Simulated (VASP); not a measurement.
# LaRh3C (Pm-3m) in VASP: further runs

LaRh3C is run at these levels: PBEsol+D3(BJ), LDA, BLYP+D3(BJ); tasks: single point, relaxation of cell and atoms.

Program: VASP 6.6.1. These are calculated values, not measurements. Logs are shortened: lines on timing, memory, paths and dates and some standing lists are left out, and cuts for length are marked.

## 1. The cell of the first run

The structure is cubic, space group Pm-3m (No. 221). Conventional cell: a = 4.159 Å, b = 4.159 Å, c = 4.159 Å, α = 90.00°, β = 90.00°, γ = 90.00°. La (site symmetry m-3m) has 12 Rh at 2.94 Å and 8 C at 3.60 Å within 3.9 Å. Rh (site symmetry 4/mmm) has 2 C at 2.08 Å within 2.8 Å. Within 2.8 Å of C (site symmetry m-3m) lie 6 Rh at 2.08 Å.

## 2. Single point, PBEsol+D3(BJ)

Input file INCAR:

```
SYSTEM = LaRh3C
ALGO = Normal
EDIFF = 1E-6
ENCUT = 520
GGA = PS
ISIF = 2
ISMEAR = -1
IVDW = 12
LASPH = .True.
LCHARG = .False.
LREAL = .False.
LWAVE = .False.
NBANDS = 38
NELM = 100
PREC = Accurate
SIGMA = 0.15
```

Input file KPOINTS:

```
k-points
0
Gamma
  5 5 5
  0 0 0
```

Input file POSCAR:

```
LaRh3C
1.0
    4.1590149454      0.0000000000      0.0000000000
    0.0000000000      4.1590149454      0.0000000000
    0.0000000000      0.0000000000      4.1590149454
La Rh C
1 3 1
Direct
    0.5000000000      0.5000000000      0.5000000000
    0.5000000000      0.0000000000      0.0000000000
    0.0000000000      0.5000000000      0.0000000000
    0.0000000000      0.0000000000      0.5000000000
    0.0000000000      0.0000000000      0.0000000000
```

Potentials or basis: VASP PAW PBE potentials, release 64 (La, Rh_pv, C).

The run is started by

```console
$ cat potpaw_PBE.64/La/POTCAR potpaw_PBE.64/Rh_pv/POTCAR potpaw_PBE.64/C/POTCAR > POTCAR
$ mpirun -np 1 vasp_std > vasp.out
```

OUTCAR:

```text
SYSTEM = LaRh3C
   EDIFF = 1E-6
   ENCUT = 520
   GGA = PS
   ISIF = 2
   ISMEAR = -1
   IVDW = 12
   LASPH = .True.
   LREAL = .False.
   NELM = 100
   PREC = Accurate
 IVDW          = 12

 ion  position               nearest neighbor table
   1  0.500  0.500  0.500-   2 2.94   3 2.94   4 2.94   2 2.94   3 2.94   2 2.94   4 2.94   2 2.94
                             3 2.94   4 2.94   3 2.94   4 2.94
   2  0.500  0.000  0.000-   5 2.08   5 2.08   4 2.94   1 2.94   1 2.94   4 2.94   1 2.94   3 2.94
                             1 2.94   3 2.94   4 2.94   3 2.94   4 2.94   3 2.94
   3  0.000  0.500  0.000-   5 2.08   5 2.08   4 2.94   1 2.94   1 2.94   4 2.94   2 2.94   4 2.94
                             2 2.94   4 2.94   1 2.94   2 2.94   1 2.94   2 2.94
   4  0.000  0.000  0.500-   5 2.08   5 2.08   3 2.94   1 2.94   2 2.94   3 2.94   2 2.94   1 2.94
                             3 2.94   3 2.94   1 2.94   2 2.94   2 2.94   1 2.94
   5  0.000  0.000  0.000-   2 2.08   3 2.08   4 2.08   4 2.08   3 2.08   2 2.08

  LATTYP: Found a simple cubic cell.
 ALAT       =     4.1590149454

  Lattice vectors:

 A1 = (   4.1590149454,   0.0000000000,   0.0000000000)
 A2 = (   0.0000000000,   4.1590149454,   0.0000000000)
 A3 = (   0.0000000000,   0.0000000000,   4.1590149454)

Analysis of symmetry for initial positions (statically):
=====================================================================
 Subroutine PRICEL returns:
 Original cell was already a primitive cell.

 Routine SETGRP: Setting up the symmetry group for a
 simple cubic supercell.

 Subroutine GETGRP returns: Found 48 space group operations
 (whereof 48 operations were pure point group operations)
 out of a pool of 48 trial point group operations.

The static configuration has the point symmetry O_h .

Analysis of symmetry for dynamics (positions and initial velocities):
=====================================================================
 Subroutine PRICEL returns:
 Original cell was already a primitive cell.

 Routine SETGRP: Setting up the symmetry group for a
 simple cubic supercell.

 Subroutine GETGRP returns: Found 48 space group operations
 (whereof 48 operations were pure point group operations)
 out of a pool of 48 trial point group operations.

The dynamic configuration has the point symmetry O_h .

 Subroutine INISYM returns: Found 48 space group operations
 (whereof 48 operations are pure point group operations),
 and found     1 'primitive' translations

----------------------------------------------------------------------------------------

                                     Primitive cell

  volume of cell :      71.9402

  direct lattice vectors                    reciprocal lattice vectors
     4.159014945  0.000000000  0.000000000     0.240441550  0.000000000  0.000000000
     0.000000000  4.159014945  0.000000000     0.000000000  0.240441550  0.000000000
     0.000000000  0.000000000  4.159014945     0.000000000  0.000000000  0.240441550

  length of vectors
     4.159014945  4.159014945  4.159014945     0.240441550  0.240441550  0.240441550

  position of ions in fractional coordinates (direct lattice)
     0.500000000  0.500000000  0.500000000
     0.500000000  0.000000000  0.000000000
     0.000000000  0.500000000  0.000000000
     0.000000000  0.000000000  0.500000000
     0.000000000  0.000000000  0.000000000

  ion indices of the primitive-cell ions
   primitive index   ion index
                 1           1
                 2           2
                 3           3
                 4           4
                 5           5

----------------------------------------------------------------------------------------

 KPOINTS: k-points

Automatic generation of k-mesh.
 Grid dimensions read from file:
 generate k-points for:    5    5    5

 Generating k-lattice:

  Cartesian coordinates                     Fractional coordinates (reciprocal lattice)
     0.048088310  0.000000000  0.000000000     0.200000000  0.000000000  0.000000000
     0.000000000  0.048088310  0.000000000     0.000000000  0.200000000  0.000000000
     0.000000000  0.000000000  0.048088310     0.000000000  0.000000000  0.200000000

  Length of vectors
     0.048088310  0.048088310  0.048088310

  Shift w.r.t. Gamma in fractional coordinates (k-lattice)
     0.000000000  0.000000000  0.000000000

 Subroutine IBZKPT returns following result:
 ===========================================

 Found     10 irreducible k-points:

 Following reciprocal coordinates:
            Coordinates               Weight
  0.000000  0.000000  0.000000      1.000000
  0.200000  0.000000  0.000000      6.000000
  0.400000  0.000000  0.000000      6.000000
  0.200000  0.200000  0.000000     12.000000
  0.400000  0.200000  0.000000     24.000000
  0.400000  0.400000  0.000000     12.000000
  0.200000  0.200000  0.200000      8.000000
  0.400000  0.200000  0.200000     24.000000
  0.400000  0.400000  0.200000     24.000000
  0.400000  0.400000  0.400000      8.000000
   k-points           NKPTS =     10   k-points in BZ     NKDIM =     10   number of bands    NBANDS=     38
   number of dos      NEDOS =    301   number of ions     NIONS =      5
   total plane-waves  NPLWV =  32768
   dimension x,y,z NGX =    32 NGY =   32 NGZ =   32
   dimension x,y,z NGXF=    64 NGYF=   64 NGZF=   64
   ions per type =               1   3   1
   NGX,Y,Z   is equivalent  to a cutoff of  12.79, 12.79, 12.79 a.u.
   NGXF,Y,Z  is equivalent  to a cutoff of  25.58, 25.58, 25.58 a.u.
 SYSTEM =  LaRh3C
   PREC   = accura    normal or accurate (medium, high low for compatibility)
   ISTART =      0    job   : 0-new  1-cont  2-samecut
   ICHARG =      2    charge: 1-file 2-atom 10-const
   ISPIN  =      1    spin polarized calculation?
   LNONCOLLINEAR =      F non collinear calculations
   LSORBIT =      F    spin-orbit coupling
   LASPH  =      T    aspherical Exc in radial PAW
   ENCUT  =  520.0 eV  38.22 Ry    6.18 a.u.   7.73  7.73  7.73*2*pi/ulx,y,z
   NELM   =    100;   NELMIN=  2; NELMDL= -5     # of ELM steps
   EDIFF  = 0.1E-05   stopping-criterion for ELM
   LREAL  =      F    real-space projection
[... 7 lines left out ...]
   TEBEG  =    0.0;   TEEND  =   0.0 temperature during run
   PSTRESS=    0.0 pullay stress
   NELECT =      60.0000    total number of electrons
   NUPDOWN=      -1.0000    fix difference up-down
   EMIN   =  10.00;   EMAX   =-10.00  energy-range for DOS
   EFERMI =   0.00;   METHOD = LEGACY
   ISMEAR =    -1;   SIGMA  =   0.15  broadening in eV -4-tet -1-fermi 0-gaus
   EFERMI_NEDOS =   21; number of points for ismear=-14 and -15
   IALGO  =     38    algorithm
   IMIX   =      4    mixing-type and parameters
     AMIX     =   0.40;   BMIX     =  1.00
     AMIX_MAG =   1.60;   BMIX_MAG =  1.00
  volume/ion in A,a.u.               =      14.39        97.10
  Fermi-wavevector in a.u.,A,eV,Ry     =   1.540996  2.912060 32.309317  2.374668
  Thomas-Fermi vector in A             =   2.647004
   LORBIT       =      0    0 simple, 1 ext, 2 COOP (PROOUT), +10 PAW based schemes
   GGA     = PS    functional components
   LHFCALC =     F    Hartree Fock is set to
   AEXX    =    0.0000 exact exchange contribution
   IVDW    =    12    specifies the selected vdW correction
   LEPSILON=     F    determine dielectric tensor
   LRPA    =     F    only Hartree local field effects (RPA)
 non-spin polarized calculation
  energy-cutoff  :      520.00
  volume of cell :       71.94
 maximum number of plane-waves:      1951
 NGX is ok and might be reduce to    32
   NGX = 15   NGY = 15   NGZ = 15

 number of electron      60.0000018 magnetization

 Free energy of the ion-electron system (eV)
  ---------------------------------------------------
  ext. energy  EPLUGINS =         0.00000000
  ---------------------------------------------------
  free energy    TOTEN  =       -41.38057594 eV

  energy without entropy =      -41.27038320  energy(sigma->0) =      -41.32547957

 E-fermi :  11.8182     XC(G=0): -13.1671

 val. band max:       11.7632988746   @ k =   0.2000   0.0000   0.0000
 cond. band min:      12.0951599677   @ k =   0.4000   0.0000   0.0000
 fundamental gap:      0.3318610931
 Fermi energy:        11.8182173632

 k-point     1 :       0.0000    0.0000    0.0000
  band No.  band energies     occupation
      1     -35.0900      2.00000
      2     -35.0900      2.00000
      3     -35.0900      2.00000
      4     -34.5374      2.00000
      5     -34.5374      2.00000
      6     -34.5374      2.00000
[... 30 lines left out ...]
     37      15.1587      0.00000
     38      15.1587      0.00000

 k-point     2 :       0.2000    0.0000    0.0000
  band No.  band energies     occupation
      1     -35.0863      2.00000
      2     -35.0863      2.00000
      3     -35.0835      2.00000
      4     -34.5465      2.00000
      5     -34.5385      2.00000
      6     -34.5385      2.00000
[... 30 lines left out ...]
     37      15.1732      0.00000
     38      15.1965      0.00000

 k-point     3 :       0.4000    0.0000    0.0000
  band No.  band energies     occupation
      1     -35.0802      2.00000
      2     -35.0802      2.00000
      3     -35.0724      2.00000
      4     -34.5618      2.00000
      5     -34.5420      2.00000
      6     -34.5420      2.00000
[... 30 lines left out ...]
     37      15.1969      0.00000
     38      15.1972      0.00000

 k-point     4 :       0.2000    0.2000    0.0000
  band No.  band energies     occupation
      1     -35.1160      2.00000
      2     -35.0827      2.00000
      3     -35.0459      2.00000
      4     -34.5727      2.00000
      5     -34.5391      2.00000
      6     -34.5377      2.00000
[... 30 lines left out ...]
     37      15.1586      0.00000
     38      15.2315      0.00000

 k-point     5 :       0.4000    0.2000    0.0000
  band No.  band energies     occupation
      1     -35.1315      2.00000
      2     -35.0766      2.00000
      3     -35.0170      2.00000
      4     -34.5971      2.00000
      5     -34.5443      2.00000
      6     -34.5419      2.00000
[... 30 lines left out ...]
     37      15.1523      0.00000
     38      15.1597      0.00000

 k-point     6 :       0.4000    0.4000    0.0000
  band No.  band energies     occupation
      1     -35.1639      2.00000
      2     -35.0706      2.00000
      3     -34.9777      2.00000
      4     -34.6280      2.00000
      5     -34.5442      2.00000
      6     -34.5440      2.00000
[... 30 lines left out ...]
     37      15.2651      0.00000
     38      15.3062      0.00000

 k-point     7 :       0.2000    0.2000    0.2000
  band No.  band energies     occupation
      1     -35.1487      2.00000
      2     -35.0432      2.00000
      3     -35.0432      2.00000
      4     -34.5780      2.00000
      5     -34.5669      2.00000
      6     -34.5669      2.00000
[... 30 lines left out ...]
     37      15.2941      0.00000
     38      15.3245      0.00000

 k-point     8 :       0.4000    0.2000    0.2000
  band No.  band energies     occupation
      1     -35.1735      2.00000
      2     -35.0389      2.00000
      3     -35.0072      2.00000
      4     -34.6011      2.00000
      5     -34.5889      2.00000
      6     -34.5696      2.00000
[... 30 lines left out ...]
     37      15.2771      0.00000
     38      15.3137      0.00000

 k-point     9 :       0.4000    0.4000    0.2000
  band No.  band energies     occupation
      1     -35.2100      2.00000
      2     -35.0232      2.00000
      3     -34.9772      2.00000
      4     -34.6275      2.00000
      5     -34.5942      2.00000
      6     -34.5933      2.00000
[... 30 lines left out ...]
     37      15.2235      0.00000
     38      15.2966      0.00000

 k-point    10 :       0.4000    0.4000    0.4000
  band No.  band energies     occupation
      1     -35.2546      2.00000
      2     -34.9764      2.00000
      3     -34.9764      2.00000
      4     -34.6280      2.00000
      5     -34.6253      2.00000
      6     -34.6253      2.00000
[... 30 lines left out ...]
     37      15.2010      0.00000
     38      15.2466      0.00000

------------------------ aborting loop because EDIFF is reached ----------------------------------------

 Edisp (eV)   -2.68638

 E8    (eV) :    -1.8760

  FORCE on cell =-STRESS in cart. coord.  units (eV):
  Direction    XX          YY          ZZ          XY          YZ          ZX
  --------------------------------------------------------------------------------------
  -------------------------------------------------------------------------------------
  Total      -0.03839    -0.03839    -0.03839     0.00000     0.00000    -0.00000
  in kB      -0.85505    -0.85505    -0.85505     0.00000     0.00000    -0.00000
  external pressure =       -0.86 kB  Pullay stress =        0.00 kB

 VOLUME and BASIS-vectors are now :
 -----------------------------------------------------------------------------
  energy-cutoff  :      520.00
  volume of cell :       71.94
      direct lattice vectors                 reciprocal lattice vectors
     4.159014945  0.000000000  0.000000000     0.240441550  0.000000000  0.000000000
     0.000000000  4.159014945  0.000000000     0.000000000  0.240441550  0.000000000
     0.000000000  0.000000000  4.159014945     0.000000000  0.000000000  0.240441550

 POSITION                                       TOTAL-FORCE (eV/Angst)
 -----------------------------------------------------------------------------------
      2.07951      2.07951      2.07951         0.000000      0.000000      0.000000
      2.07951      0.00000      0.00000         0.000000      0.000000      0.000000
      0.00000      2.07951      0.00000         0.000000      0.000000      0.000000
      0.00000      0.00000      2.07951         0.000000      0.000000      0.000000
      0.00000      0.00000      0.00000         0.000000      0.000000      0.000000
 -----------------------------------------------------------------------------------
    total drift:                                0.000000      0.000000     -0.000000

  FREE ENERGIE OF THE ION-ELECTRON SYSTEM (eV)
  ---------------------------------------------------
  free  energy   TOTEN  =       -44.0669555205 eV

  energy  without entropy=      -43.9567627861  energy(sigma->0) =      -44.01185915
```

Run time: 14 s. Hardware: 1 thread of Intel Xeon 6975P-C (Granite Rapids), shared host; peak memory 0.2 GiB.

Results:

```yaml
Free_energy: -44.0670 eV
Pressure: -0.1 GPa
Band_gap_on_the_k_mesh: zero (bands 30 and 31 overlap by 0.82 eV)
Dispersion_energy_per_atom: -0.537 eV
```

Levels at points of the mesh, in eV from the Fermi level:
| k point | band 26 | band 27 | band 28 | band 29 | band 30 | band 31 | band 32 | band 33 | band 34 | band 35 |
| --- | --- | --- | --- | --- | --- | --- | --- | --- | --- | --- |
| (0.00, 0.00, 0.00) | -2.51 | -1.87 | -1.87 | -0.26 | -0.25 | -0.25 | -0.25 | 3.05 | 3.05 | 3.05 |

Caveat: the PAW data sets were made with another functional, which shifts forces and pressure a little; spin-orbit coupling is left out, which moves the levels of the heavy elements.

## 3. Single point, LDA

This run uses another cell than the first one, of 14.49 Å³/atom.

Input file INCAR:

```
ALGO     = Normal         # electronic algorithm
EDIFF    = 1E-7           # SCF threshold, eV
ENCUT    = 520            # plane-wave cutoff, eV
GGA      = CA             # functional
ISIF     = 2              # what is computed and relaxed
ISMEAR   = -1             # smearing method
LASPH    = T              # aspherical terms in the spheres
LCHARG   = F              # write CHGCAR
LREAL    = F              # projectors in reciprocal space
LWAVE    = F              # write WAVECAR
NBANDS   = 38             # bands
NELM     = 100            # most SCF steps
PREC     = Accurate       # precision mode
SIGMA    = 0.15           # smearing width, eV
```

Input file KPOINTS:

```
k-points
0
Gamma
  5 5 5
```

POSCAR, as its differences from that of step 2:

```diff
@@ -2,5 +2,5 @@
 1.0
-    4.1590149454      0.0000000000      0.0000000000
-    0.0000000000      4.1590149454      0.0000000000
-    0.0000000000      0.0000000000      4.1590149454
+    4.1688618636      0.0000000000      0.0000000000
+    0.0000000000      4.1688618636      0.0000000000
+    0.0000000000      0.0000000000      4.1688618636
 La Rh C
```

Potentials or basis: VASP PAW LDA potentials, release 64 (La, Rh_pv, C).

The run is started by

```console
$ cat potpaw_LDA.64/La/POTCAR potpaw_LDA.64/Rh_pv/POTCAR potpaw_LDA.64/C/POTCAR > POTCAR
$ mpirun -np 1 vasp_std > vasp.out
```

It took 13 s on 1 thread of Intel Xeon 6975P-C (Granite Rapids), shared host; peak memory 0.17 GiB.

Results (log left out):

```
Free energy            : -43.7836 eV
Pressure               : 0.4 GPa
Band gap on the k mesh : zero (bands 30 and 31 overlap by 0.81 eV)
```

Levels at points of the mesh, in eV from the Fermi level:
```csv
k point,band 28,band 29,band 30,band 31,band 32,band 33
"(0.00, 0.00, 0.00)",-1.85,-0.25,-0.25,-0.25,-0.25,2.82
```

Caveat: spin-orbit coupling is left out, which moves the levels of the heavy elements.

## 4. Single point, BLYP+D3(BJ)

This run uses another cell than the first one, of 15.15 Å³/atom.

Input file INCAR:

```
PREC     = Accurate       # precision mode
ENCUT    = 520            # plane-wave cutoff, eV
EDIFF    = 1E-6           # SCF threshold, eV
ISMEAR   = -1             # smearing method
SIGMA    = 0.15           # smearing width, eV
LREAL    = False          # projectors in reciprocal space
LASPH    = True           # aspherical terms in the spheres
NELM     = 80             # most SCF steps
ALGO     = Normal         # electronic algorithm
ISIF     = 2              # what is computed and relaxed
LWAVE    = False          # write WAVECAR
LCHARG   = False          # write CHGCAR
GGA      = B5             # functional
ALDAX    = 1.0          
AGGAX    = 1.0          
AGGAC    = 1.0          
ALDAC    = 0.0          
IVDW     = 12             # dispersion correction
VDW_S6   = 1.0          
VDW_S8   = 2.6996       
VDW_A1   = 0.4298       
VDW_A2   = 4.2359       
NBANDS   = 38             # bands
```

Input file KPOINTS:

```
Automatic mesh
0
Gamma
  5 5 5
```

POSCAR, as its differences from that of step 3:

```diff
@@ -2,5 +2,5 @@
 1.0
-    4.1688618636      0.0000000000      0.0000000000
-    0.0000000000      4.1688618636      0.0000000000
-    0.0000000000      0.0000000000      4.1688618636
+    4.2315566330      0.0000000000      0.0000000000
+    0.0000000000      4.2315566330      0.0000000000
+    0.0000000000      0.0000000000      4.2315566330
 La Rh C
```

Potentials or basis: VASP PAW PBE potentials, release 64 (La, Rh_pv, C).

The run is started by

```console
$ cat potpaw_PBE.64/La/POTCAR potpaw_PBE.64/Rh_pv/POTCAR potpaw_PBE.64/C/POTCAR > POTCAR
$ mpirun -np 1 vasp_std > vasp.out
```

Wall time 27 s (1 thread of Intel Xeon 6975P-C (Granite Rapids), shared host); peak memory 0.2 GiB.

The run converged. Its results:

- Free energy: -38.8590 eV
- Pressure: 0.2 GPa
- Band gap on the k mesh: zero (bands 30 and 31 overlap by 0.81 eV)
- Dispersion energy per atom: -1.209 eV

Levels at points of the mesh, in eV from the Fermi level:
| k point | band 26 | band 27 | band 28 | band 29 | band 30 | band 31 | band 32 | band 33 | band 34 | band 35 |
| --- | --- | --- | --- | --- | --- | --- | --- | --- | --- | --- |
| (0.00, 0.00, 0.00) | -2.34 | -1.71 | -1.71 | -0.29 | -0.26 | -0.26 | -0.26 | 2.63 | 2.63 | 2.63 |

Caveat: the dispersion term is far too large for a dense solid, which distorts pressure and volume; the PAW data sets were made with another functional, which shifts forces and pressure a little; spin-orbit coupling is left out, which moves the levels of the heavy elements.

[end of part 1 of 2]

The gap in the log of VASP goes by the Fermi energy; the results here count the filled bands.